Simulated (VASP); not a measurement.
# MnRh (Pm-3m) in VASP: single point with r2SCAN

Aim: the single point of MnRh with r2SCAN.

Program: VASP 6.6.1. These are calculated values, not measurements. Logs are shortened: lines on timing, memory, paths and dates and some standing lists are left out, and cuts for length are marked.

**1. The cell of the first run**

Symmetry: Pm-3m, No. 221, cubic system. The conventional cell has a = 3.044 Å, b = 3.044 Å, c = 3.044 Å, α = 90.00°, β = 90.00°, γ = 90.00°. Mn (site symmetry m-3m) has 8 Rh at 2.64 Å and 6 Mn at 3.04 Å within 3.5 Å. Within 3.5 Å of Rh (site symmetry m-3m) lie 8 Mn at 2.64 Å and 6 Rh at 3.04 Å.

**2. Single point, r2SCAN, collinear spin, ferromagnetic start**

The input, POSCAR:

```
MnRh
1.0
    3.0440000000      0.0000000000      0.0000000000
    0.0000000000      3.0440000000      0.0000000000
    0.0000000000      0.0000000000      3.0440000000
Mn Rh
1 1
Direct
    0.0000000000      0.0000000000      0.0000000000
    0.5000000000      0.5000000000      0.5000000000
```

The input, INCAR.step1:

```
SYSTEM = MnRh
ALGO = Normal ; EDIFF = 1E-5
ENCUT = 550 ; GGA = PE
GGA_COMPAT = .False. ; ISMEAR = 0
ISPIN = 2 ; LASPH = .True.
LCHARG = .False. ; LMAXMIX = 4
LREAL = .False. ; LWAVE = .True.
MAGMOM = 4.11 0.55 ; NBANDS = 25
NELM = 200 ; PREC = Accurate
SIGMA = 0.15
```

The input, INCAR.step2:

```
SYSTEM = MnRh
ALGO = Normal ; EDIFF = 1E-6
ENCUT = 550 ; GGA_COMPAT = .False.
ISIF = 2 ; ISMEAR = 0
ISPIN = 2 ; ISTART = 1
LASPH = .True. ; LCHARG = .True.
LELF = .True. ; LMAXMIX = 4
LMIXTAU = .True. ; LORBIT = 11
LREAL = .False. ; LVHAR = .True.
LWAVE = .False. ; MAGMOM = 4.11 0.55
METAGGA = R2SCAN ; NBANDS = 25
NELM = 200 ; PREC = Accurate
SIGMA = 0.15
```

The input, KPOINTS:

```
k-points
0
Gamma
  16 16 16
  0 0 0
```

Potentials or basis: VASP PAW PBE potentials, release 64 (Mn_pv, Rh_pv).

Launch:

```
$ cat potpaw_PBE.64/Mn_pv/POTCAR potpaw_PBE.64/Rh_pv/POTCAR > POTCAR
$ cp INCAR.step1 INCAR
$ mpirun -np 1 vasp_std > vasp.out
$ cp INCAR.step2 INCAR
$ mpirun -np 1 vasp_std > vasp.out
```

OUTCAR:

```text
SYSTEM = MnRh
   EDIFF = 1E-6
   ENCUT = 550
   ISIF = 2
   ISMEAR = 0
   ISPIN = 2
   ISTART = 1
   LASPH = .True.
   LORBIT = 11
   LREAL = .False.
   METAGGA = R2SCAN
   NELM = 200
   PREC = Accurate

 ion  position               nearest neighbor table
   1  0.000  0.000  0.000-   2 2.64   2 2.64   2 2.64   2 2.64   2 2.64   2 2.64   2 2.64   2 2.64

   2  0.500  0.500  0.500-   1 2.64   1 2.64   1 2.64   1 2.64   1 2.64   1 2.64   1 2.64   1 2.64

  LATTYP: Found a simple cubic cell.
 ALAT       =     3.0440000000

  Lattice vectors:

 A1 = (   3.0440000000,   0.0000000000,   0.0000000000)
 A2 = (   0.0000000000,   3.0440000000,   0.0000000000)
 A3 = (   0.0000000000,   0.0000000000,   3.0440000000)

Analysis of symmetry for initial positions (statically):
=====================================================================
 Subroutine PRICEL returns:
 Original cell was already a primitive cell.

 Routine SETGRP: Setting up the symmetry group for a
 simple cubic supercell.

 Subroutine GETGRP returns: Found 48 space group operations
 (whereof 48 operations were pure point group operations)
 out of a pool of 48 trial point group operations.

The static configuration has the point symmetry O_h .

Analysis of symmetry for dynamics (positions and initial velocities):
=====================================================================
 Subroutine PRICEL returns:
 Original cell was already a primitive cell.

 Routine SETGRP: Setting up the symmetry group for a
 simple cubic supercell.

 Subroutine GETGRP returns: Found 48 space group operations
 (whereof 48 operations were pure point group operations)
 out of a pool of 48 trial point group operations.

The dynamic configuration has the point symmetry O_h .

Analysis of structural, dynamic, and magnetic symmetry:
=====================================================================
 Subroutine PRICEL returns:
 Original cell was already a primitive cell.

 Routine SETGRP: Setting up the symmetry group for a
 simple cubic supercell.

 Subroutine GETGRP returns: Found 48 space group operations
 (whereof 48 operations were pure point group operations)
 out of a pool of 48 trial point group operations.

The overall configuration has the point symmetry O_h .

 Subroutine INISYM returns: Found 48 space group operations
 (whereof 48 operations are pure point group operations),
 and found     1 'primitive' translations

----------------------------------------------------------------------------------------

                                     Primitive cell

  volume of cell :      28.2055

  direct lattice vectors                    reciprocal lattice vectors
     3.044000000  0.000000000  0.000000000     0.328515112  0.000000000  0.000000000
     0.000000000  3.044000000  0.000000000     0.000000000  0.328515112  0.000000000
     0.000000000  0.000000000  3.044000000     0.000000000  0.000000000  0.328515112

  length of vectors
     3.044000000  3.044000000  3.044000000     0.328515112  0.328515112  0.328515112

  position of ions in fractional coordinates (direct lattice)
     0.000000000  0.000000000  0.000000000
     0.500000000  0.500000000  0.500000000

  ion indices of the primitive-cell ions
   primitive index   ion index
                 1           1
                 2           2

----------------------------------------------------------------------------------------

 KPOINTS: k-points

Automatic generation of k-mesh.
 Grid dimensions read from file:
 generate k-points for:   16   16   16

 Generating k-lattice:

  Cartesian coordinates                     Fractional coordinates (reciprocal lattice)
     0.020532194  0.000000000  0.000000000     0.062500000  0.000000000  0.000000000
     0.000000000  0.020532194  0.000000000     0.000000000  0.062500000  0.000000000
     0.000000000  0.000000000  0.020532194     0.000000000  0.000000000  0.062500000

  Length of vectors
     0.020532194  0.020532194  0.020532194

  Shift w.r.t. Gamma in fractional coordinates (k-lattice)
     0.000000000  0.000000000  0.000000000

 Subroutine IBZKPT returns following result:
 ===========================================

 Found    165 irreducible k-points:

 Following reciprocal coordinates:
            Coordinates               Weight
  0.000000  0.000000  0.000000      1.000000
  0.062500  0.000000  0.000000      6.000000
  0.125000  0.000000  0.000000      6.000000
  0.187500  0.000000  0.000000      6.000000
  0.250000  0.000000  0.000000      6.000000
  0.312500  0.000000  0.000000      6.000000
[... 16 lines left out ...]
  0.437500  0.125000  0.000000     24.000000
  0.500000  0.125000  0.000000     12.000000
 [... further k-points ...]
   k-points           NKPTS =    165   k-points in BZ     NKDIM =    165   number of bands    NBANDS=     25
   number of dos      NEDOS =    301   number of ions     NIONS =      2
   total plane-waves  NPLWV =  13824
   dimension x,y,z NGX =    24 NGY =   24 NGZ =   24
   dimension x,y,z NGXF=    48 NGYF=   48 NGZF=   48
   ions per type =               1   1
   NGX,Y,Z   is equivalent  to a cutoff of  13.11, 13.11, 13.11 a.u.
   NGXF,Y,Z  is equivalent  to a cutoff of  26.21, 26.21, 26.21 a.u.
 SYSTEM =  MnRh
   PREC   = accura    normal or accurate (medium, high low for compatibility)
   ISTART =      1    job   : 0-new  1-cont  2-samecut
   ICHARG =      0    charge: 1-file 2-atom 10-const
   ISPIN  =      2    spin polarized calculation?
   LNONCOLLINEAR =      F non collinear calculations
   LSORBIT =      F    spin-orbit coupling
   LASPH  =      T    aspherical Exc in radial PAW
   ENCUT  =  550.0 eV  40.42 Ry    6.36 a.u.   5.82  5.82  5.82*2*pi/ulx,y,z
   NELM   =    200;   NELMIN=  2; NELMDL=  0     # of ELM steps
   EDIFF  = 0.1E-05   stopping-criterion for ELM
   LREAL  =      F    real-space projection
[... 7 lines left out ...]
   TEBEG  =    0.0;   TEEND  =   0.0 temperature during run
   PSTRESS=    0.0 pullay stress
   NELECT =      28.0000    total number of electrons
   NUPDOWN=      -1.0000    fix difference up-down
   EMIN   =  10.00;   EMAX   =-10.00  energy-range for DOS
   EFERMI =   0.00;   METHOD = LEGACY
   ISMEAR =     0;   SIGMA  =   0.15  broadening in eV -4-tet -1-fermi 0-gaus
   EFERMI_NEDOS =   21; number of points for ismear=-14 and -15
   IALGO  =     38    algorithm
   IMIX   =      4    mixing-type and parameters
     AMIX     =   0.40;   BMIX     =  1.00
     AMIX_MAG =   1.60;   BMIX_MAG =  1.00
  volume/ion in A,a.u.               =      14.10        95.17
  Fermi-wavevector in a.u.,A,eV,Ry     =   1.633113  3.086136 36.287521  2.667058
  Thomas-Fermi vector in A             =   2.724972
   LORBIT       =     11    0 simple, 1 ext, 2 COOP (PROOUT), +10 PAW based schemes
   METAGGA = R2SCAN    functional components
   LHFCALC =     F    Hartree Fock is set to
   AEXX    =    0.0000 exact exchange contribution
   IVDW    =     0    specifies the selected vdW correction
   LEPSILON=     F    determine dielectric tensor
   LRPA    =     F    only Hartree local field effects (RPA)
 spin polarized calculation
 Gauss-broadening in eV      SIGMA  =   0.15
  energy-cutoff  :      550.00
  volume of cell :       28.21
 maximum number of plane-waves:       846
 NGX is ok and might be reduce to    24
   NGX = 11   NGY = 11   NGZ = 11

 number of electron      28.0000021 magnetization       4.2087549

 Free energy of the ion-electron system (eV)
  ---------------------------------------------------
  ext. energy  EPLUGINS =         0.00000000
  ---------------------------------------------------
  free energy    TOTEN  =       -39.80744388 eV

  energy without entropy =      -39.78726029  energy(sigma->0) =      -39.79735209

 E-fermi :   9.2199     XC(G=0): -14.2514

 val. band max:        9.2116722306   @ k =   0.2500   0.0625   0.0625
 cond. band min:       9.2227745119   @ k =   0.5000   0.4375   0.1250
 fundamental gap:      0.0111022814
 Fermi energy:         9.2198655808

 spin component 1

 k-point     1 :       0.0000    0.0000    0.0000
  band No.  band energies     occupation
      1     -42.7125      1.00000
      2     -42.7125      1.00000
      3     -42.7125      1.00000
      4     -38.3479      1.00000
      5     -38.3479      1.00000
      6     -38.3479      1.00000
[... 17 lines left out ...]
     24      28.0598      0.00000
     25      29.8624      0.00000

 k-point     2 :       0.0625    0.0000    0.0000
  band No.  band energies     occupation
      1     -42.7140      1.00000
      2     -42.7121      1.00000
      3     -42.7121      1.00000
      4     -38.3527      1.00000
      5     -38.3478      1.00000
      6     -38.3478      1.00000
[... 17 lines left out ...]
     24      28.3390      0.00000
     25      29.9314      0.00000
[... 586 lines left out ...]
     24      27.4704      0.00000
     25      27.9213      0.00000

 k-point    24 :       0.5000    0.1250    0.0000
  band No.  band energies     occupation
      1     -42.7528      1.00000
      2     -42.7117      1.00000
      3     -42.7030      1.00000
      4     -38.4687      1.00000
      5     -38.3610      1.00000
      6     -38.3449      1.00000
[... 17 lines left out ...]
     24      27.2971      0.00000
     25      27.9532      0.00000

 [... further k-points ...]

 spin component 2

 k-point     1 :       0.0000    0.0000    0.0000
  band No.  band energies     occupation
      1     -37.8653      1.00000
      2     -37.8653      1.00000
      3     -37.8653      1.00000
      4     -37.3087      1.00000
      5     -37.3087      1.00000
      6     -37.3087      1.00000
[... 17 lines left out ...]
     24      29.9268      0.00000
     25      29.9268      0.00000

 k-point     2 :       0.0625    0.0000    0.0000
  band No.  band energies     occupation
      1     -37.8675      1.00000
      2     -37.8625      1.00000
      3     -37.8625      1.00000
      4     -37.3138      1.00000
      5     -37.3110      1.00000
      6     -37.3109      1.00000
[... 17 lines left out ...]
     24      29.8611      0.00000
     25      30.0091      0.00000
[... 586 lines left out ...]
     24      28.4959      0.00000
     25      28.6467      0.00000

 k-point    24 :       0.5000    0.1250    0.0000
  band No.  band energies     occupation
      1     -37.9382      1.00000
      2     -37.8275      1.00000
      3     -37.7807      1.00000
      4     -37.4154      1.00000
      5     -37.3783      1.00000
      6     -37.3685      1.00000
[... 17 lines left out ...]
     24      28.3814      0.00000
     25      28.4905      0.00000

 [... further k-points ...]
[... 5 lines left out ...]
  --------------------------------------------------------------------------------------
  -------------------------------------------------------------------------------------
  Total       -0.5044104     -0.5044104     -0.5044104     -0.0000000      0.0000000     -0.0000000
  in kB      -28.6523806    -28.6523806    -28.6523806     -0.0000000      0.0000000     -0.0000000
  external PRESSURE =     -28.6523806 kB  Pullay stress =       0.0000000 kB

 VOLUME and BASIS-vectors are now :
 -----------------------------------------------------------------------------
  energy-cutoff  :      550.00
  volume of cell :       28.21
      direct lattice vectors                 reciprocal lattice vectors
     3.044000000  0.000000000  0.000000000     0.328515112  0.000000000  0.000000000
     0.000000000  3.044000000  0.000000000     0.000000000  0.328515112  0.000000000
     0.000000000  0.000000000  3.044000000     0.000000000  0.000000000  0.328515112

 POSITION                                       TOTAL-FORCE (eV/Angst)
 -----------------------------------------------------------------------------------
      0.00000      0.00000      0.00000         0.000000      0.000000      0.000000
      1.52200      1.52200      1.52200         0.000000      0.000000      0.000000
 -----------------------------------------------------------------------------------
    total drift:                                0.000000      0.000000     -0.000000

  FREE ENERGIE OF THE ION-ELECTRON SYSTEM (eV)
  ---------------------------------------------------
  free  energy   TOTEN  =       -39.8074438826 eV

  energy  without entropy=      -39.7872602940  energy(sigma->0) =      -39.79735209

 total charge

# of ion       s       p       d       tot
------------------------------------------
    1        0.372   6.273   4.908  11.553
    2        0.398   6.260   7.191  13.849
--------------------------------------------------
tot          0.770  12.533  12.099  25.402

 magnetization (x)

# of ion       s       p       d       tot
------------------------------------------
    1        0.021   0.012   3.738   3.771
    2       -0.032  -0.031   0.471   0.408
--------------------------------------------------
tot         -0.011  -0.019   4.209   4.179
```

Wall time 4.7 min (1 thread of Intel Xeon Platinum 8559C (Emerald Rapids), shared host); peak memory 0.3 GiB.

What came out:

| Item | Value |
| --- | --- |
| Free energy | -39.8074 eV |
| Pressure | -2.9 GPa |
| Net moment | 4.21 μB per cell |
| Site moments | Mn +3.77; Rh +0.41 μB |
| Valence electrons inside the program's atomic spheres | Mn 11.55; Rh 13.85 |

Caveat: the PAW data sets were made with another functional, which shifts forces and pressure a little.
